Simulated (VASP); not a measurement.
# InBi (P4/nmm) in VASP: notebook

Runs on InBi. Level: PBEsol. Tasks: single point.

All numbers are computed with VASP 6.6.1; they aren't measurements. Logs are shortened: lines on timing, memory, paths and dates and some standing lists are left out, and cuts for length are marked.

## Step 1: The cell of the first run

The structure is tetragonal, space group P4/nmm (No. 129). The conventional cell has a = 4.776 Å, b = 4.776 Å, c = 4.509 Å, α = 90.00°, β = 90.00°, γ = 90.00°. In (site symmetry -4m2) has 8 Bi at 3.07 to 3.52 Å and 4 In at 3.38 Å within 4.0 Å. Within 4.0 Å of Bi (site symmetry 4mm) lie 8 In at 3.07 to 3.52 Å and 4 Bi at 3.44 Å.

## Step 2: Single point, PBEsol (25.72 Å³/atom)

INCAR

```
PREC = Accurate
ENCUT = 520
EDIFF = 1E-7
ISMEAR = 0
SIGMA = 0.1
LREAL = F
LASPH = T
NELM = 80
ALGO = Fast
ISIF = 2
LWAVE = F
LCHARG = F
GGA = PS
NBANDS = 36
```

KPOINTS

```
regular mesh
0
Gamma
  8 8 10
```

POSCAR

```
InBi
1.0
    4.7764997256      0.0000000000      0.0000000000
    0.0000000000      4.7764997256      0.0000000000
    0.0000000000      0.0000000000      4.5085740536
In Bi
2 2
Direct
    0.0000000000      0.0000000000      0.0000000000
    0.5000000000      0.5000000000      0.0000000000
    0.0000000000      0.5000000000      0.4269303082
    0.5000000000      0.0000000000      0.5730696918
```

Potentials or basis: VASP PAW PBE potentials, release 64 (In_d, Bi_d).

The run is started by

```console
> cat potpaw_PBE.64/In_d/POTCAR potpaw_PBE.64/Bi_d/POTCAR > POTCAR
> mpirun -np 1 vasp_std > vasp.out
```

OUTCAR:

```text
PREC = Accurate
   ENCUT = 520
   EDIFF = 1E-7
   ISMEAR = 0
   LREAL = F
   LASPH = T
   NELM = 80
   ISIF = 2
   GGA = PS

 ion  position               nearest neighbor table
   1  0.000  0.000  0.000-   3 3.07   4 3.07   3 3.07   4 3.07   2 3.38   2 3.38   2 3.38   2 3.38
                             4 3.52   4 3.52   3 3.52   3 3.52
   2  0.500  0.500  0.000-   3 3.07   4 3.07   4 3.07   3 3.07   1 3.38   1 3.38   1 3.38   1 3.38
                             4 3.52   4 3.52   3 3.52   3 3.52
   3  0.000  0.500  0.427-   1 3.07   2 3.07   1 3.07   2 3.07   4 3.44   4 3.44   4 3.44   4 3.44
                             2 3.52   1 3.52   2 3.52   1 3.52
   4  0.500  0.000  0.573-   1 3.07   2 3.07   2 3.07   1 3.07   3 3.44   3 3.44   3 3.44   3 3.44
                             1 3.52   2 3.52   1 3.52   2 3.52

  LATTYP: Found a simple tetragonal cell.
 ALAT       =     4.7764997256
 C/A-ratio  =     0.9439075291

  Lattice vectors:

 A1 = (   4.7764997256,   0.0000000000,   0.0000000000)
 A2 = (   0.0000000000,   4.7764997256,   0.0000000000)
 A3 = (   0.0000000000,   0.0000000000,   4.5085740536)

Analysis of symmetry for initial positions (statically):
=====================================================================
 Subroutine PRICEL returns:
 Original cell was already a primitive cell.

 Routine SETGRP: Setting up the symmetry group for a
 simple tetragonal supercell.

 Subroutine GETGRP returns: Found 16 space group operations
 (whereof  8 operations were pure point group operations)
 out of a pool of 16 trial point group operations.

The static configuration has the point symmetry D_2d.
 The point group associated with its full space group is D_4h.

Analysis of symmetry for dynamics (positions and initial velocities):
=====================================================================
 Subroutine PRICEL returns:
 Original cell was already a primitive cell.

 Routine SETGRP: Setting up the symmetry group for a
 simple tetragonal supercell.

 Subroutine GETGRP returns: Found 16 space group operations
 (whereof  8 operations were pure point group operations)
 out of a pool of 16 trial point group operations.

The dynamic configuration has the point symmetry D_2d.
 The point group associated with its full space group is D_4h.

 Subroutine INISYM returns: Found 16 space group operations
 (whereof  8 operations are pure point group operations),
 and found     1 'primitive' translations

----------------------------------------------------------------------------------------

[... 94 lines left out ...]
   ENCUT  =  520.0 eV  38.22 Ry    6.18 a.u.   8.88  8.88  8.38*2*pi/ulx,y,z
   NELM   =     80;   NELMIN=  2; NELMDL= -5     # of ELM steps
   EDIFF  = 0.1E-06   stopping-criterion for ELM
   LREAL  =      F    real-space projection
   EDIFFG = 0.1E-05   stopping-criterion for IOM
   NSW    =      0    number of steps for IOM
   IBRION =     -1    ionic relax: 0-MD 1-quasi-New 2-CG
   NFREE  =      0    steps in history (QN), initial steepest desc. (CG)
   ISIF   =      2    stress and relaxation
   ISYM   =      2    0-nonsym 1-usesym 2-fastsym
   POTIM  = 0.5000    time-step for ionic-motion
   TEBEG  =    0.0;   TEEND  =   0.0 temperature during run
   PSTRESS=    0.0 pullay stress
   NELECT =      56.0000    total number of electrons
   NUPDOWN=      -1.0000    fix difference up-down
   EMIN   =  10.00;   EMAX   =-10.00  energy-range for DOS
   EFERMI =   0.00;   METHOD = LEGACY
   ISMEAR =     0;   SIGMA  =   0.10  broadening in eV -4-tet -1-fermi 0-gaus
   EFERMI_NEDOS =   21; number of points for ismear=-14 and -15
   IALGO  =     68    algorithm
   IMIX   =      4    mixing-type and parameters
     AMIX     =   0.40;   BMIX     =  1.00
     AMIX_MAG =   1.60;   BMIX_MAG =  1.00
  volume/ion in A,a.u.               =      25.72       173.54
  Fermi-wavevector in a.u.,A,eV,Ry     =   1.336753  2.526097 24.312378  1.786909
  Thomas-Fermi vector in A             =   2.465355
   LORBIT       =      0    0 simple, 1 ext, 2 COOP (PROOUT), +10 PAW based schemes
   GGA     = PS    functional components
   LHFCALC =     F    Hartree Fock is set to
   AEXX    =    0.0000 exact exchange contribution
   IVDW    =     0    specifies the selected vdW correction
   LEPSILON=     F    determine dielectric tensor
   LRPA    =     F    only Hartree local field effects (RPA)
 non-spin polarized calculation
 RMM-DIIS sequential band-by-band and
 Gauss-broadening in eV      SIGMA  =   0.10
  energy-cutoff  :      520.00
  volume of cell :      102.86
 maximum number of plane-waves:      2800
 NGX is ok and might be reduce to    36
   NGX = 17   NGY = 17   NGZ = 17

 number of electron      56.0000035 magnetization

 Free energy of the ion-electron system (eV)
  ---------------------------------------------------
  ext. energy  EPLUGINS =         0.00000000
  ---------------------------------------------------
  free energy    TOTEN  =       -14.34520786 eV

  energy without entropy =      -14.33750312  energy(sigma->0) =      -14.34135549

 E-fermi :   8.9151     XC(G=0): -10.9157

 val. band max:        8.8839497294   @ k =   0.2500   0.0000   0.4000
 cond. band min:       8.9194740055   @ k =   0.3750   0.3750   0.1000
 fundamental gap:      0.0355242762
 Fermi energy:         8.9151141797

 k-point     1 :       0.0000    0.0000    0.0000
  band No.  band energies     occupation
      1     -14.0356      2.00000
      2     -13.9840      2.00000
      3     -13.9328      2.00000
      4     -13.9260      2.00000
      5     -13.9260      2.00000
      6     -13.8956      2.00000
[... 925 lines left out ...]
     35      14.2704      0.00000
     36      14.2704      0.00000

 [... further k-points ...]
[... 5 lines left out ...]
  --------------------------------------------------------------------------------------
  -------------------------------------------------------------------------------------
  Total        4.6332455      4.6332455      4.6105973      0.0000000      0.0000000      0.0000000
  in kB       72.1667543     72.1667543     71.8139887      0.0000000      0.0000000      0.0000000
  external PRESSURE =      72.0491658 kB  Pullay stress =       0.0000000 kB

 VOLUME and BASIS-vectors are now :
 -----------------------------------------------------------------------------
  energy-cutoff  :      520.00
  volume of cell :      102.86
      direct lattice vectors                 reciprocal lattice vectors
     4.776499726  0.000000000  0.000000000     0.209358329  0.000000000  0.000000000
     0.000000000  4.776499726  0.000000000     0.000000000  0.209358329  0.000000000
     0.000000000  0.000000000  4.508574054     0.000000000  0.000000000  0.221799617

 POSITION                                       TOTAL-FORCE (eV/Angst)
 -----------------------------------------------------------------------------------
      0.00000      0.00000      0.00000        -0.000000      0.000000      0.000000
      2.38825      2.38825      0.00000         0.000000     -0.000000      0.000000
      0.00000      2.38825      1.92485        -0.000000      0.000000      0.004048
      2.38825      0.00000      2.58373        -0.000000      0.000000     -0.004048
 -----------------------------------------------------------------------------------
    total drift:                                0.000000      0.000000      0.000000

  FREE ENERGIE OF THE ION-ELECTRON SYSTEM (eV)
  ---------------------------------------------------
  free  energy   TOTEN  =       -14.3452078593 eV

  energy  without entropy=      -14.3375031212  energy(sigma->0) =      -14.34135549
```

stdout:

```text
POSCAR found type information on POSCAR InBi
 POSCAR found :  2 types and       4 ions
 scaLAPACK will be used
 -----------------------------------------------------------------------------
|                                                                             |
|                                                                             |
|     You enforced a specific xc type in the INCAR file but a different       |
|     I HOPE YOU KNOW WHAT YOU ARE DOING!                                     |
|                                                                             |
 -----------------------------------------------------------------------------

 LDA part: xc-table for (Slater+PW92), standard interpolation
 POSCAR, INCAR and KPOINTS ok, starting setup
 FFT: planning ... GRIDC
 FFT: planning ... GRID_SOFT
 FFT: planning ... GRID
 WAVECAR not read
 entering main loop
```

Wall time 2.6 min (1 thread of Intel Xeon 6975P-C (Granite Rapids), shared host); peak memory 0.39 GiB.

Results:

| Quantity | Value |
| --- | --- |
| Free energy | -14.3452 eV |
| Pressure | 7.2 GPa |
| Largest force | 0.004 eV/Å |
| Band gap on the k mesh | zero (bands 28 and 29 overlap by 2.16 eV) |

Forces in eV/Å, atoms in the order of the input:
```
In   0.000  0.000  0.000
In   0.000  0.000  0.000
Bi   0.000  0.000  0.004
Bi   0.000  0.000 -0.004
```

Levels at points of the mesh, in eV from the Fermi level:
```tsv
k point	band 24	band 25	band 26	band 27	band 28	band 29	band 30	band 31	band 32	band 33
(0.00, 0.00, 0.00)	-4.26	-4.26	-3.06	-2.94	0.95	1.13	1.13	3.21	3.21	3.61
(0.50, 0.00, 0.00)	-4.80	-2.31	-2.31	-1.96	-1.96	0.72	0.72	3.36	3.36	4.92
(0.50, 0.50, 0.00)	-7.19	-0.92	-0.92	0.43	0.43	0.69	0.69	0.70	0.70	4.77
(0.00, 0.00, 0.50)	-2.61	-2.61	-2.18	-1.22	-1.22	-1.21	0.37	3.24	3.24	3.32
(0.50, 0.00, 0.50)	-6.74	-1.80	-1.80	-1.08	-1.08	-0.05	-0.05	1.41	1.41	6.02
(0.50, 0.50, 0.50)	-5.26	-5.06	-5.06	-4.66	-4.66	4.49	4.49	6.64	6.64	7.26
```

Caveat: the cell stands under pressure; the PAW data sets were made with another functional, which shifts forces and pressure a little; spin-orbit coupling is left out, which moves the levels of the heavy elements.

## Step 3: Single point, PBEsol (26.59 Å³/atom)

This run uses another cell than the first one, of 26.59 Å³/atom.

INCAR

```
ALGO = Fast
EDIFF = 1E-6
ENCUT = 520
GGA = PS
ISIF = 2
ISMEAR = 0
LASPH = T
LCHARG = F
LREAL = F
LWAVE = F
NBANDS = 36
NELM = 100
PREC = Accurate
SIGMA = 0.1
```

KPOINTS

```
k-points
0
Gamma
  8 8 10
```

POSCAR

```
InBi
1.0
    4.7915977885      0.0000000000      0.0000000000
    0.0000000000      4.7915977885      0.0000000000
    0.0000000000      0.0000000000      4.6329405805
In Bi
2 2
Direct
    0.0000000000      0.0000000000      0.0000000000
    0.5000000000      0.5000000000      0.0000000000
    0.0000000000      0.5000000000      0.4187945297
    0.5000000000      0.0000000000      0.5812054703
```

Potentials or basis: VASP PAW PBE potentials, release 64 (In_d, Bi_d).

The run is started by

```console
> cat potpaw_PBE.64/In_d/POTCAR potpaw_PBE.64/Bi_d/POTCAR > POTCAR
> mpirun -np 1 vasp_std > vasp.out
```

OUTCAR:

```text
EDIFF = 1E-6
   ENCUT = 520
   GGA = PS
   ISIF = 2
   ISMEAR = 0
   LASPH = T
   LREAL = F
   NELM = 100
   PREC = Accurate

 ion  position               nearest neighbor table
   1  0.000  0.000  0.000-   3 3.08   4 3.08   3 3.08   4 3.08   2 3.39   2 3.39   2 3.39   2 3.39
                             4 3.60   4 3.60   3 3.60   3 3.60
   2  0.500  0.500  0.000-   3 3.08   4 3.08   4 3.08   3 3.08   1 3.39   1 3.39   1 3.39   1 3.39
                             4 3.60   4 3.60   3 3.60   3 3.60
[... 1140 lines left out ...]
 [... further k-points ...]
[... 5 lines left out ...]
  --------------------------------------------------------------------------------------
  -------------------------------------------------------------------------------------
  Total        3.3148877      3.3148877      3.2334545      0.0000000      0.0000000      0.0000000
  in kB       49.9300458     49.9300458     48.7034689      0.0000000      0.0000000      0.0000000
  external PRESSURE =      49.5211869 kB  Pullay stress =       0.0000000 kB

 VOLUME and BASIS-vectors are now :
 -----------------------------------------------------------------------------
  energy-cutoff  :      520.00
  volume of cell :      106.37
      direct lattice vectors                 reciprocal lattice vectors
     4.791597788  0.000000000  0.000000000     0.208698652  0.000000000  0.000000000
     0.000000000  4.791597788  0.000000000     0.000000000  0.208698652  0.000000000
     0.000000000  0.000000000  4.632940580     0.000000000  0.000000000  0.215845635

 POSITION                                       TOTAL-FORCE (eV/Angst)
 -----------------------------------------------------------------------------------
      0.00000      0.00000      0.00000         0.000000     -0.000000      0.000000
      2.39580      2.39580      0.00000         0.000000      0.000000      0.000000
      0.00000      2.39580      1.94025        -0.000000      0.000000     -0.000080
      2.39580      0.00000      2.69269         0.000000      0.000000      0.000080
 -----------------------------------------------------------------------------------
    total drift:                                0.000000      0.000000     -0.000000

  FREE ENERGIE OF THE ION-ELECTRON SYSTEM (eV)
  ---------------------------------------------------
  free  energy   TOTEN  =       -14.4793281480 eV

  energy  without entropy=      -14.4732580352  energy(sigma->0) =      -14.47629309
```

OSZICAR:

```text
N       E                     dE             d eps       ncg     rms          rms(c)
DAV:   1     0.621844376250E+03    0.62184E+03   -0.28130E+04  6484   0.212E+03
DAV:   2     0.582643824623E+02   -0.56358E+03   -0.55513E+03  6480   0.537E+02
DAV:   3    -0.111295251826E+02   -0.69394E+02   -0.68435E+02  7364   0.208E+02
DAV:   4    -0.144144483503E+02   -0.32849E+01   -0.32736E+01  7756   0.475E+01
DAV:   5    -0.145921811413E+02   -0.17773E+00   -0.17770E+00 10336   0.958E+00    0.382E+00
RMM:   6    -0.145007312899E+02    0.91450E-01   -0.16146E-01  7453   0.397E+00    0.204E+00
RMM:   7    -0.144790860641E+02    0.21645E-01   -0.86272E-02  7592   0.239E+00    0.381E-01
RMM:   8    -0.144788655292E+02    0.22053E-03   -0.16644E-02  9503   0.119E+00    0.126E-01
RMM:   9    -0.144792306592E+02   -0.36513E-03   -0.46483E-03 10486   0.423E-01    0.110E-01
RMM:  10    -0.144793277201E+02   -0.97061E-04   -0.12592E-03  7866   0.370E-01    0.516E-02
RMM:  11    -0.144792876991E+02    0.40021E-04   -0.65686E-04  9006   0.228E-01    0.201E-02
RMM:  12    -0.144793231171E+02   -0.35418E-04   -0.36170E-04 10062   0.105E-01    0.307E-02
RMM:  13    -0.144793288294E+02   -0.57123E-05   -0.47182E-05  9456   0.446E-02    0.397E-02
RMM:  14    -0.144793281480E+02    0.68139E-06   -0.89047E-06  6860   0.203E-02
   1 F= -.14479328E+02 E0= -.14476293E+02  d E =-.607011E-02
```

stdout:

```text
POSCAR found type information on POSCAR InBi
 POSCAR found :  2 types and       4 ions
 scaLAPACK will be used
 -----------------------------------------------------------------------------
|                                                                             |
|                                                                             |
|     You enforced a specific xc type in the INCAR file but a different       |
|     I HOPE YOU KNOW WHAT YOU ARE DOING!                                     |
|                                                                             |
 -----------------------------------------------------------------------------

 LDA part: xc-table for (Slater+PW92), standard interpolation
 POSCAR, INCAR and KPOINTS ok, starting setup
 FFT: planning ... GRIDC
 FFT: planning ... GRID_SOFT
 FFT: planning ... GRID
 WAVECAR not read
 entering main loop
```

Wall time 2.1 min (1 thread of Intel Xeon 6975P-C (Granite Rapids), shared host); peak memory 0.4 GiB.

Results:

* Free energy: -14.4793 eV
* Pressure: 5.0 GPa
* Band gap on the k mesh: zero (bands 28 and 29 overlap by 1.99 eV)

Caveat: the cell stands under pressure; the PAW data sets were made with another functional, which shifts forces and pressure a little; spin-orbit coupling is left out, which moves the levels of the heavy elements.

The gap in the log of VASP goes by the Fermi energy; the results here count the filled bands.